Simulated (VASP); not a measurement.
# A VASP study of MgH2 (PBEsol + D3(BJ)): structure first, properties next, part 2 of 2

What structure does MgH2 take at this level, and what are its properties? The start is a cell from a database of measured crystal structures.

VASP 6.6.1; PBEsol with D3(BJ); plane waves and PAW (Mg, H).

So far, gap on the k-mesh (eV): step 2 (full relaxation (PBEsol + D3(BJ))) 3.79; step 3 (second relaxation) 3.73; step 6 (density of states (PBEsol + D3(BJ))) 3.53; step 7 (electric field gradients (PBEsol + D3(BJ))) 3.73. The relaxed cell has a = 4.400, c = 2.976 Å (conventional setting).

### Step 8. Independent-particle dielectric function (PBEsol + D3(BJ))

LOPTICS sums transitions from filled to empty bands. The mesh is finer than in the run before. NBANDS is raised for it.

Input file INCAR:

```
SYSTEM = MgH2
PREC = Accurate
ENCUT = 400
EDIFF = 1E-06
NELM = 100
ISMEAR = 0
SIGMA = 0.05
LREAL = .FALSE.
ALGO = Normal
GGA = PS
IVDW = 12
NBANDS = 52
LORBIT = 11
LWAVE = .FALSE.
LCHARG = .FALSE.
KPAR = 4
LOPTICS = .TRUE.
NEDOS = 1500
CSHIFT = 0.1
```

Input file POSCAR:

```
MgH2
1.0
    4.4002667673      0.0000000000      0.0000000000
    0.0000000000      4.4002667673      0.0000000000
    0.0000000000      0.0000000000      2.9760362952
Mg H
2 4
Direct
    0.0000000000      0.0000000000      0.0000000000
    0.5000000000      0.5000000000      0.5000000000
    0.3042866057      0.3042866057      0.0000000000
    0.1957133943      0.8042866057      0.5000000000
    0.6957133943      0.6957133943      0.0000000000
    0.8042866057      0.1957133943      0.5000000000
```

Input file KPOINTS:

```
Automatic mesh
0
Gamma
7 7 10
0 0 0
```

Potentials, in the order of the species: Mg and H (PBE family, release 64).

On the command line:

```console
mpirun -np 4 vasp_std
```

It took 22 s on 4 MPI ranks of Intel Xeon Platinum 8259CL at 2.50GHz (Skylake/Cascade Lake), shared host; peak memory 0.93 GiB; 84 s of CPU time.

These are independent-particle spectra without excitons or local fields, and fine structure depends on the mesh and on CSHIFT.

Numbers from this step:

```
SCF cycles                     : 11
bands                          : 52
irreducible k-points           : 60
Fermi energy                   : -0.0139 eV
pressure                       : -0.1054 GPa
valence top at k               : 0.1429, 0.1429, 0
conduction bottom at k         : 0.4286, 0.4286, 0.5
least direct gap at k          : 0.2857, 0.2857, 0.5
gap on the k-mesh              : 3.527 eV
least direct gap on the k-mesh : 4.593 eV
```

The imaginary dielectric function has structure finer than the step of the table below, so its rows give means over 1 eV, whole bins alone (the curve runs from 0 to 25.0 eV). Peaks (eV: height): xx 6.1: 12.8, 6.9: 9.66; zz 5.8: 13.1, 7.2: 7.28.

The imaginary dielectric function by photon energy; means over each step:

| photon energy (eV) | xx | zz |
| --- | --- | --- |
| 1 | 0.0169 | 0.0172 |
| 2 | 0.0408 | 0.0415 |
| 3 | 0.0898 | 0.0908 |
| 4 | 0.326 | 0.276 |
| 5 | 4.54 | 4.81 |
| 6 | 10.3 | 11.0 |
| 7 | 7.31 | 6.50 |
| 8 | 3.96 | 4.67 |
| 9 | 2.24 | 2.41 |
| 10 | 1.82 | 1.59 |
| 11 | 1.07 | 1.03 |
| 12 | 0.766 | 0.821 |
| 13 | 0.516 | 0.559 |
| 14 | 0.436 | 0.384 |
| 15 | 0.347 | 0.367 |
| 16 | 0.254 | 0.266 |
| 17 | 0.206 | 0.202 |
| 18 | 0.146 | 0.202 |
| 19 | 0.158 | 0.171 |
| 20 | 0.129 | 0.127 |
| 21 | 0.105 | 0.108 |
| 22 | 0.0970 | 0.0942 |
| 23 | 0.0941 | 0.0928 |
| 24 | 0.0728 | 0.0734 |

Real dielectric function against photon energy:

| photon energy (eV) | xx | zz |
| --- | --- | --- |
| 0.0 | 4.24 | 4.31 |
| 0.5 | 4.26 | 4.33 |
| 1.0 | 4.32 | 4.40 |
| 1.5 | 4.43 | 4.51 |
| 2.0 | 4.60 | 4.67 |
| 2.5 | 4.84 | 4.92 |
| 3.0 | 5.19 | 5.28 |
| 3.5 | 5.73 | 5.82 |
| 4.0 | 6.64 | 6.72 |
| 4.5 | 8.61 | 8.53 |
| 5.0 | 10.9 | 12.0 |
| 5.5 | 8.36 | 9.08 |
| 6.0 | 3.82 | 1.69 |
| 6.5 | 0.809 | -1.81 |
| 7.0 | -2.87 | 0.824 |
| 7.5 | -2.14 | -1.66 |
| 8.0 | -2.19 | -3.11 |
| 8.5 | -2.55 | -2.36 |
| 9.0 | -0.955 | -1.92 |
| 9.5 | -1.30 | -1.82 |
| 10.0 | -1.47 | -1.51 |
| 10.5 | -1.16 | -1.20 |
| 11.0 | -0.860 | -0.790 |
| 11.5 | -0.759 | -0.772 |
| 12.0 | -0.498 | -0.557 |
| 12.5 | -0.445 | -0.517 |
| 13.0 | -0.248 | -0.307 |
| 13.5 | -0.152 | -0.270 |
| 14.0 | -0.124 | -0.102 |
| 14.5 | -0.0441 | 0.0416 |
| 15.0 | 0.156 | 0.102 |
| 15.5 | 0.0642 | 0.110 |
| 16.0 | 0.149 | 0.151 |
| 16.5 | 0.228 | 0.209 |
| 17.0 | 0.264 | 0.309 |
| 17.5 | 0.300 | 0.349 |
| 18.0 | 0.379 | 0.339 |
| 18.5 | 0.413 | 0.382 |
| 19.0 | 0.481 | 0.388 |
| 19.5 | 0.449 | 0.416 |
| 20.0 | 0.487 | 0.457 |
| 20.5 | 0.505 | 0.485 |
| 21.0 | 0.549 | 0.544 |
| 21.5 | 0.563 | 0.542 |
| 22.0 | 0.578 | 0.565 |
| 22.5 | 0.604 | 0.587 |
| 23.0 | 0.618 | 0.605 |
| 23.5 | 0.623 | 0.599 |
| 24.0 | 0.641 | 0.625 |
| 24.5 | 0.665 | 0.638 |

This mesh misses the point of the least direct gap (4.52 eV in the band run), so the true onset lies lower. The mean of ε2 over directions passes 5 % of its top at 4.51 eV, against a least direct gap of 4.59 eV on this mesh; what lies under the gap is the tail of the broadening by CSHIFT. The indirect gap (3.51 eV in the band run) doesn't show, since phonons are left out.

### Step 9. Band structure (PBEsol + D3(BJ)), changed input

The mesh alone shows little of the dispersion and can miss band extrema, so KPOINTS_OPT adds a path through the symmetry points after the self-consistent cycle. Some settings are moved from the usual, to see what they do.

INCAR: that of step 8 with these lines changed.

```diff
@@ -11,3 +11,3 @@
 IVDW = 12
-NBANDS = 52
+NBANDS = 20
 LORBIT = 11
@@ -16,4 +16,4 @@
 KPAR = 4
-LOPTICS = .TRUE.
-NEDOS = 1500
-CSHIFT = 0.1
+NELMIN = 8
+NELECT = 9
+BMIX = 0.5
```

POSCAR is that of step 8.

Input file KPOINTS:

```
Automatic mesh
0
Gamma
5 5 7
0 0 0
```

Input file KPOINTS_OPT:

```
Line mode
16
Line-mode
Reciprocal
  0.00000000   0.00000000   0.00000000 GAMMA
  0.00000000   0.50000000   0.00000000 X

  0.00000000   0.50000000   0.00000000 X
  0.50000000   0.50000000   0.00000000 M

  0.50000000   0.50000000   0.00000000 M
  0.00000000   0.00000000   0.00000000 GAMMA

  0.00000000   0.00000000   0.00000000 GAMMA
  0.00000000   0.00000000   0.50000000 Z

  0.00000000   0.00000000   0.50000000 Z
  0.00000000   0.50000000   0.50000000 R

  0.00000000   0.50000000   0.50000000 R
  0.50000000   0.50000000   0.50000000 A

  0.50000000   0.50000000   0.50000000 A
  0.00000000   0.00000000   0.50000000 Z

  0.00000000   0.50000000   0.00000000 X
  0.00000000   0.50000000   0.50000000 R

  0.50000000   0.50000000   0.00000000 M
  0.50000000   0.50000000   0.50000000 A
```

On the command line:

```console
mpirun -np 4 vasp_std
```

It took 16 s on 4 MPI ranks; peak memory 0.66 GiB; 58 s of CPU time.

The run converged; its settings lie outside those of the reference runs, so its numbers are set aside.

Settings moved from the usual: NELMIN = 8, BMIX = 0.5 and NELECT = 9.0.

NELECT differs from the neutral count, so the cell is charged against a uniform background: another system, not a numerical setting. NELMIN and BMIX act on the way to self-consistency or on speed; a fully converged result doesn't depend on them, though slow mixing can meet EDIFF with the stress still off.

### Step 10. Summary of results

```json
{"relaxed volume": "9.604 Å³/atom", "relaxed conventional cell a, b, c": "4.400, 4.400, 2.976 Å", "space group after relaxing, within 0.02 Å": "P4_2/mnm (No. 136)", "band gap": "3.51 eV, indirect (least direct gap of that run 4.52 eV)", "gap among the points of the DOS mesh alone, an upper bound": "3.53 eV", "largest field gradient Vzz": "6.90 V/Å² on Mg1", "strongest peak of ε2, mean over directions": "5.82 eV", "ε1 at zero frequency, no local fields, mean": "4.27"}
```

**Reading.** With PBEsol + D3(BJ), MgH2 relaxes to 9.604 Å³/atom in space group P4_2/mnm (held by the symmetry of the run) and has an indirect gap of 3.51 eV. Against the listed cell the volume lies -6.5 % (a -2.6 %, c -1.5 %). Bands along the symmetry lines (PBEsol + D3(BJ)): On this path the gap is indirect, 3.51 eV, with the valence top between M and Γ and the conduction bottom between A and Z. The least direct gap is 4.52 eV. Semilocal functionals usually underestimate gaps. No search among competing phases was made, and a listed structure need not be the one stable at ambient conditions. All values are for a static lattice at zero temperature.

[Lines on the potential files, build, host, timing and source positions are cut from VASP's logs without a mark.]

[Logs are printed without paths, hosts, clocks, repeated set-up lines and the standing remarks that a program may print on its own settings, such as how far it seeks lower states.]

[Hosts, paths, dates, database ids (printed as entryN), source tags and the programs' standing remarks are cut or masked in the printed files.]

[A measured line is paired with the nearest computed mode of its activity, which favours agreement.]

[In band tables of VASP the shares of atoms and orbitals are scaled to a sum of 1 inside the atoms' spheres.]
